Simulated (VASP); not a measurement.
# Al9Ru7 (a cell with a defect) in VASP: notebook, part 2 of 2

VASP 6.6.1. Earlier steps stand in the parts before.

## Step 3: Relaxation of the atoms, PBE

INCAR reads:

```
PREC = Accurate
ENCUT = 520
EDIFF = 1E-6
ISMEAR = 0
SIGMA = 0.1
LREAL = Auto
LASPH = T
NELM = 100
ALGO = Normal
ISIF = 2
LWAVE = F
LCHARG = F
GGA = PE
IBRION = 2
NSW = 65
EDIFFG = -0.025
```

KPOINTS reads:

```
Automatic mesh
0
Gamma
  1 1 1
```

POSCAR reads:

```
Al9Ru7
1.0
    6.0083537092      0.0000000000      0.0000000000
    0.0000000000     -6.0083537092      0.0000000000
    0.0000000000      0.0000000000     -6.0083537092
Al Ru
9 7
Direct
    0.0000000000      0.0000000000      0.0000000000
    0.0000000000      0.0000000000      0.5000000000
    0.0000000000      0.5000000000      0.0000000000
    0.0000000000      0.5000000000      0.5000000000
    0.5000000000      0.0000000000      0.0000000000
    0.5000000000      0.0000000000      0.5000000000
    0.5000000000      0.5000000000      0.0000000000
    0.5000000000      0.5000000000      0.5000000000
    0.2500000000      0.2500000000      0.2500000000
    0.2500000000      0.2500000000      0.7500000000
    0.2500000000      0.7500000000      0.2500000000
    0.2500000000      0.7500000000      0.7500000000
    0.7500000000      0.2500000000      0.2500000000
    0.7500000000      0.2500000000      0.7500000000
    0.7500000000      0.7500000000      0.2500000000
    0.7500000000      0.7500000000      0.7500000000
```

Potentials or basis: VASP PAW PBE potentials, release 64 (Al, Ru_pv).

The run is started by

```console
cat potpaw_PBE.64/Al/POTCAR potpaw_PBE.64/Ru_pv/POTCAR > POTCAR
mpirun -np 1 vasp_gam > vasp.out
```

OUTCAR:

```text
PREC = Accurate
   ENCUT = 520
   EDIFF = 1E-6
   ISMEAR = 0
   LREAL = Auto
   LASPH = T
   NELM = 100
   ISIF = 2
   GGA = PE
   IBRION = 2
   NSW = 65
   EDIFFG = -0.025

 ion  position               nearest neighbor table
   1  0.000  0.000  0.000-   9 2.60  10 2.60  11 2.60  12 2.60  13 2.60  14 2.60  15 2.60  16 2.60
                             5 3.00   2 3.00   3 3.00   2 3.00   3 3.00   5 3.00
   2  0.000  0.000  0.500-   9 2.60  10 2.60  11 2.60  12 2.60  13 2.60  14 2.60  15 2.60  16 2.60
                             6 3.00   1 3.00   4 3.00   1 3.00   4 3.00   6 3.00
   3  0.000  0.500  0.000-   9 2.60  10 2.60  11 2.60  12 2.60  13 2.60  14 2.60  15 2.60  16 2.60
                             7 3.00   1 3.00   4 3.00   4 3.00   1 3.00   7 3.00
[... 371 lines left out ...]
  external PRESSURE =      60.5930538 kB  Pullay stress =       0.0000000 kB

 VOLUME and BASIS-vectors are now :
 -----------------------------------------------------------------------------
  energy-cutoff  :      520.00
  volume of cell :      216.90
      direct lattice vectors                 reciprocal lattice vectors
     6.008353709  0.000000000  0.000000000     0.166434942  0.000000000  0.000000000
     0.000000000 -6.008353709  0.000000000     0.000000000 -0.166434942  0.000000000
     0.000000000  0.000000000 -6.008353709     0.000000000  0.000000000 -0.166434942

 POSITION                                       TOTAL-FORCE (eV/Angst)
 -----------------------------------------------------------------------------------
      0.00105     -0.00105     -0.00105         0.003908     -0.003908     -0.003908
      0.00105     -0.00105     -3.00313         0.003908     -0.003908      0.003908
      0.00105     -3.00313     -0.00105         0.003908      0.003908     -0.003908
      0.00105     -3.00313     -3.00313         0.003908      0.003908      0.003908
      3.00313     -0.00105     -0.00105        -0.003908     -0.003908     -0.003908
      3.00313     -0.00105     -3.00313        -0.003908     -0.003908      0.003908
[... 8 lines left out ...]
      4.50627     -4.50627     -1.50209        -0.000000     -0.000000     -0.000000
      4.50627     -4.50627     -4.50627         0.000000     -0.000000     -0.000000
 -----------------------------------------------------------------------------------
    total drift:                                0.000000      0.000000      0.000000

  FREE ENERGIE OF THE ION-ELECTRON SYSTEM (eV)
  ---------------------------------------------------
  free  energy   TOTEN  =      -105.6712815078 eV

  energy  without entropy=     -105.5652787328  energy(sigma->0) =     -105.61828012

 reached required accuracy - stopping structural energy minimisation
```

OSZICAR:

```text
N       E                     dE             d eps       ncg     rms          rms(c)
DAV:   1     0.175820645806E+04    0.17582E+04   -0.75501E+04   150   0.172E+03
DAV:   2     0.159459613336E+02   -0.17423E+04   -0.16898E+04   153   0.543E+02
DAV:   3    -0.105087524841E+03   -0.12103E+03   -0.11313E+03   196   0.124E+02
[... 14 lines left out ...]
DAV:   1    -0.105671282355E+03   -0.32193E-03   -0.38135E-03   164   0.198E-01    0.401E-02
DAV:   2    -0.105671286129E+03   -0.37733E-05   -0.19617E-04   172   0.699E-02    0.274E-02
DAV:   3    -0.105671282984E+03    0.31450E-05   -0.33428E-05   180   0.346E-02    0.163E-02
DAV:   4    -0.105671281350E+03    0.16333E-05   -0.67851E-06   156   0.167E-02    0.840E-03
DAV:   5    -0.105671281508E+03   -0.15762E-06   -0.31761E-06   132   0.138E-02
   2 F= -.10567128E+03 E0= -.10561828E+03  d E =-.320954E-03
```

CONTCAR:

```text
Al9Ru7
   1.00000000000000
     6.0083537091999997    0.0000000000000000    0.0000000000000000
     0.0000000000000000   -6.0083537091999997    0.0000000000000000
     0.0000000000000000    0.0000000000000000   -6.0083537091999997
  Al              Ru
     9     7
Direct
     0.0001740202022561    0.0001740202022561    0.0001740202022561
     0.0001740202022561    0.0001740202022561    0.4998259797977440
     0.0001740202022561    0.4998259797977440    0.0001740202022561
     0.0001740202022561    0.4998259797977440    0.4998259797977440
     0.4998259797977440    0.0001740202022561    0.0001740202022561
     0.4998259797977440    0.0001740202022561    0.4998259797977440
[... 8 lines left out ...]
     0.7500000000000000    0.7500000000000000    0.2500000000000000
     0.7500000000000000    0.7500000000000000    0.7500000000000000

  0.00000000E+00  0.00000000E+00  0.00000000E+00
  0.00000000E+00  0.00000000E+00  0.00000000E+00
  0.00000000E+00  0.00000000E+00  0.00000000E+00
  0.00000000E+00  0.00000000E+00  0.00000000E+00
  0.00000000E+00  0.00000000E+00  0.00000000E+00
  0.00000000E+00  0.00000000E+00  0.00000000E+00
[... 8 lines left out ...]
  0.00000000E+00  0.00000000E+00  0.00000000E+00
  0.00000000E+00  0.00000000E+00  0.00000000E+00
```

Run time: 1.8 min. Hardware: 1 thread of Intel Xeon 8259CL, shared host; peak memory 0.32 GiB.

Results:

| Property | Result |
| --- | --- |
| Free energy | -105.6713 eV |
| Energy gained by relaxing | 0.0 meV/atom |
| Ionic steps | 2 |
| Pressure after relaxing | 6.1 GPa |
| Largest force after relaxing | 0.007 eV/Å |

Forces on the atoms (eV/Å):
```
Al   0.004 -0.004 -0.004
Al   0.004 -0.004  0.004
Al   0.004  0.004 -0.004
Al   0.004  0.004  0.004
Al  -0.004 -0.004 -0.004
Al  -0.004 -0.004  0.004
Al  -0.004  0.004 -0.004
Al  -0.004  0.004  0.004
Al   0.000  0.000  0.000
Ru   0.000  0.000  0.000
Ru   0.000  0.000  0.000
Ru   0.000  0.000  0.000
Ru   0.000  0.000  0.000
Ru   0.000  0.000  0.000
Ru   0.000  0.000  0.000
Ru   0.000  0.000  0.000
```

Step by step:
```csv
step,energy change (eV),largest force (eV/Å),pressure (GPa)
1,0.0000,0.0375,6.08
2,-0.0003,0.0068,6.06
```

Final structure:
```yaml
crystal:
  lattice:
    - [6.00835, 0.00000, 0.00000]
    - [0.00000, -6.00835, 0.00000]
    - [0.00000, 0.00000, -6.00835]
  atoms:
    - { symbol: Al, position: [0.00017, 0.00017, 0.00017] }
    - { symbol: Al, position: [0.00017, 0.00017, 0.49983] }
    - { symbol: Al, position: [0.00017, 0.49983, 0.00017] }
    - { symbol: Al, position: [0.00017, 0.49983, 0.49983] }
    - { symbol: Al, position: [0.49983, 0.00017, 0.00017] }
    - { symbol: Al, position: [0.49983, 0.00017, 0.49983] }
    - { symbol: Al, position: [0.49983, 0.49983, 0.00017] }
    - { symbol: Al, position: [0.49983, 0.49983, 0.49983] }
    - { symbol: Al, position: [0.25000, 0.25000, 0.25000] }
    - { symbol: Ru, position: [0.25000, 0.25000, 0.75000] }
    - { symbol: Ru, position: [0.25000, 0.75000, 0.25000] }
    - { symbol: Ru, position: [0.25000, 0.75000, 0.75000] }
    - { symbol: Ru, position: [0.75000, 0.25000, 0.25000] }
    - { symbol: Ru, position: [0.75000, 0.25000, 0.75000] }
    - { symbol: Ru, position: [0.75000, 0.75000, 0.25000] }
    - { symbol: Ru, position: [0.75000, 0.75000, 0.75000] }
```

Levels at points of the mesh, in eV from the Fermi level:
```
           k point  band 61  band 62  band 63  band 64  band 65  band 66
(0.00, 0.00, 0.00)    -0.07    -0.07    -0.07     1.04     1.04     1.15
```

Caveat: the k points lie up to 1.05 Å⁻¹ apart.

## Step 4: Relaxation of the atoms, PBE

INCAR reads:

```
PREC = Accurate ; ENCUT = 520
EDIFF = 1E-6 ; ISMEAR = 0
SIGMA = 0.1 ; LREAL = Auto
LASPH = True ; NELM = 100
ALGO = Normal ; ISIF = 2
LWAVE = False ; LCHARG = False
GGA = PE ; IBRION = 2
NSW = 65 ; EDIFFG = -0.025
LUSENCCL = False
```

KPOINTS reads:

```
Automatic mesh
0
Gamma
  5 5 5
```

POSCAR is that of step 3.

Potentials or basis: VASP PAW PBE potentials, release 64 (Al, Ru_pv).

The run is started by

```console
cat potpaw_PBE.64/Al/POTCAR potpaw_PBE.64/Ru_pv/POTCAR > POTCAR
mpirun -np 1 vasp_std > vasp.out
```

OUTCAR:

```text
PREC = Accurate
   ENCUT = 520
   EDIFF = 1E-6
   ISMEAR = 0
   LREAL = Auto
   LASPH = True
   NELM = 100
   ISIF = 2
   GGA = PE
   IBRION = 2
   NSW = 65
   EDIFFG = -0.025

 ion  position               nearest neighbor table
   1  0.000  0.000  0.000-   9 2.60  10 2.60  11 2.60  12 2.60  13 2.60  14 2.60  15 2.60  16 2.60
                             5 3.00   2 3.00   3 3.00   2 3.00   3 3.00   5 3.00
   2  0.000  0.000  0.500-   9 2.60  10 2.60  11 2.60  12 2.60  13 2.60  14 2.60  15 2.60  16 2.60
                             6 3.00   1 3.00   4 3.00   1 3.00   4 3.00   6 3.00
   3  0.000  0.500  0.000-   9 2.60  10 2.60  11 2.60  12 2.60  13 2.60  14 2.60  15 2.60  16 2.60
                             7 3.00   1 3.00   4 3.00   4 3.00   1 3.00   7 3.00
   4  0.000  0.500  0.500-   9 2.60  10 2.60  11 2.60  12 2.60  13 2.60  14 2.60  15 2.60  16 2.60
                             8 3.00   2 3.00   3 3.00   3 3.00   2 3.00   8 3.00
   5  0.500  0.000  0.000-   9 2.60  10 2.60  11 2.60  12 2.60  13 2.60  14 2.60  15 2.60  16 2.60
                             7 3.00   1 3.00   6 3.00   6 3.00   7 3.00   1 3.00
   6  0.500  0.000  0.500-   9 2.60  10 2.60  11 2.60  12 2.60  13 2.60  14 2.60  15 2.60  16 2.60
                             8 3.00   2 3.00   5 3.00   5 3.00   8 3.00   2 3.00
   7  0.500  0.500  0.000-   9 2.60  10 2.60  11 2.60  12 2.60  13 2.60  14 2.60  15 2.60  16 2.60
                             8 3.00   3 3.00   5 3.00   8 3.00   5 3.00   3 3.00
   8  0.500  0.500  0.500-   9 2.60  10 2.60  11 2.60  12 2.60  13 2.60  14 2.60  15 2.60  16 2.60
                             7 3.00   4 3.00   6 3.00   7 3.00   6 3.00   4 3.00
   9  0.250  0.250  0.250-   1 2.60   2 2.60   3 2.60   4 2.60   5 2.60   6 2.60   7 2.60   8 2.60
[... 226 lines left out ...]
  external PRESSURE =      18.3413187 kB  Pullay stress =       0.0000000 kB
[... 137 lines left out ...]
--------------------------------------- Ionic step        4  -------------------------------------------

 number of electron     124.9999973 magnetization

 Free energy of the ion-electron system (eV)
  ---------------------------------------------------
  ext. energy  EPLUGINS =         0.00000000
  ---------------------------------------------------
  free energy    TOTEN  =      -108.31330620 eV

  energy without entropy =     -108.26328007  energy(sigma->0) =     -108.28829313

 E-fermi :  10.5704     XC(G=0): -12.2935

 val. band max:       10.5594050215   @ k =   0.2000   0.0000   0.0000
 cond. band min:      10.5836762843   @ k =   0.4000   0.4000   0.0000
 fundamental gap:      0.0242712627
 Fermi energy:        10.5703994034

 k-point     1 :       0.0000    0.0000    0.0000
  band No.  band energies     occupation
      1     -31.4176      2.00000
      2     -31.4176      2.00000
      3     -31.4176      2.00000
      4     -31.3859      2.00000
      5     -31.3859      2.00000
      6     -31.3859      2.00000
[... 759 lines left out ...]
     73      14.6082      0.00000
     74      14.9353      0.00000
 [bands above 74 left out]

------------------------ aborting loop because EDIFF is reached ----------------------------------------

  FORCE on cell =-STRESS in cart. coord.  units (eV):
  Direction    XX          YY          ZZ          XY          YZ          ZX
  --------------------------------------------------------------------------------------
  -------------------------------------------------------------------------------------
  Total        3.6565429      3.6565429      3.6565429      0.0000000     -0.0000000      0.0000000
  in kB       27.0093904     27.0093904     27.0093904      0.0000000     -0.0000000      0.0000000
  external PRESSURE =      27.0093904 kB  Pullay stress =       0.0000000 kB
[... 31 lines left out ...]
  FREE ENERGIE OF THE ION-ELECTRON SYSTEM (eV)
  ---------------------------------------------------
  free  energy   TOTEN  =      -108.3133061973 eV

  energy  without entropy=     -108.2632800651  energy(sigma->0) =     -108.28829313

 reached required accuracy - stopping structural energy minimisation
```

Wall time 1.9 min (1 × NVIDIA H100 80GB with 1 thread of Intel Xeon Platinum 8481C at 2.70GHz (Sapphire Rapids), shared host); peak memory 1.3 GiB.

Results:

- Free energy: -108.3133 eV
- Energy gained by relaxing: 27.7 meV/atom
- Ionic steps: 4
- Pressure after relaxing: 2.7 GPa

The path:
```csv
step,energy change (eV),largest force (eV/Å),pressure (GPa)
1,0.0000,1.2040,1.83
2,-0.3856,0.4558,2.24
3,-0.4430,0.0562,2.78
4,-0.4439,0.0001,2.70
```

Final structure:
```cif
data_structure
_symmetry_space_group_name_H-M 'P 1'
_symmetry_Int_Tables_number 1
_cell_length_a 6.0084
_cell_length_b 6.0084
_cell_length_c 6.0084
_cell_angle_alpha 90.000
_cell_angle_beta 90.000
_cell_angle_gamma 90.000
_cell_volume 216.90
loop_
_atom_site_label
_atom_site_type_symbol
_atom_site_fract_x
_atom_site_fract_y
_atom_site_fract_z
_atom_site_occupancy
Al1 Al 0.99139 0.99139 0.99139 1
Al2 Al 0.99139 0.99139 0.50861 1
Al3 Al 0.99139 0.50861 0.99139 1
Al4 Al 0.99139 0.50861 0.50861 1
Al5 Al 0.50861 0.99139 0.99139 1
Al6 Al 0.50861 0.99139 0.50861 1
Al7 Al 0.50861 0.50861 0.99139 1
Al8 Al 0.50861 0.50861 0.50861 1
Al9 Al 0.25000 0.25000 0.25000 1
Ru1 Ru 0.25000 0.25000 0.75000 1
Ru2 Ru 0.25000 0.75000 0.25000 1
Ru3 Ru 0.25000 0.75000 0.75000 1
Ru4 Ru 0.75000 0.25000 0.25000 1
Ru5 Ru 0.75000 0.25000 0.75000 1
Ru6 Ru 0.75000 0.75000 0.25000 1
Ru7 Ru 0.75000 0.75000 0.75000 1
```

## Step 5: Summary

| task | cell | k mesh | gap on the mesh (eV) | pressure (GPa) | largest force (eV/Å) |
| --- | --- | --- | --- | --- | --- |
| single point | as given | 1 × 1 × 1 | none | 6.1 | 0.04 |
| relaxation of the atoms | atoms relaxed | 1 × 1 × 1 | none | 6.1 | 0.01 |
| relaxation of the atoms | atoms relaxed | 5 × 5 × 5 | none | 2.7 | - |

Alike in all rows: level PBE; potentials or basis VASP PAW PBE potentials, release 64 (Al, Ru_pv); no spin polarisation; cutoff (eV) 520; smearing gaussian 0.1 eV.

Caveats: some runs use coarse meshes.

Absolute energies hang on the potentials; compare differences alone.
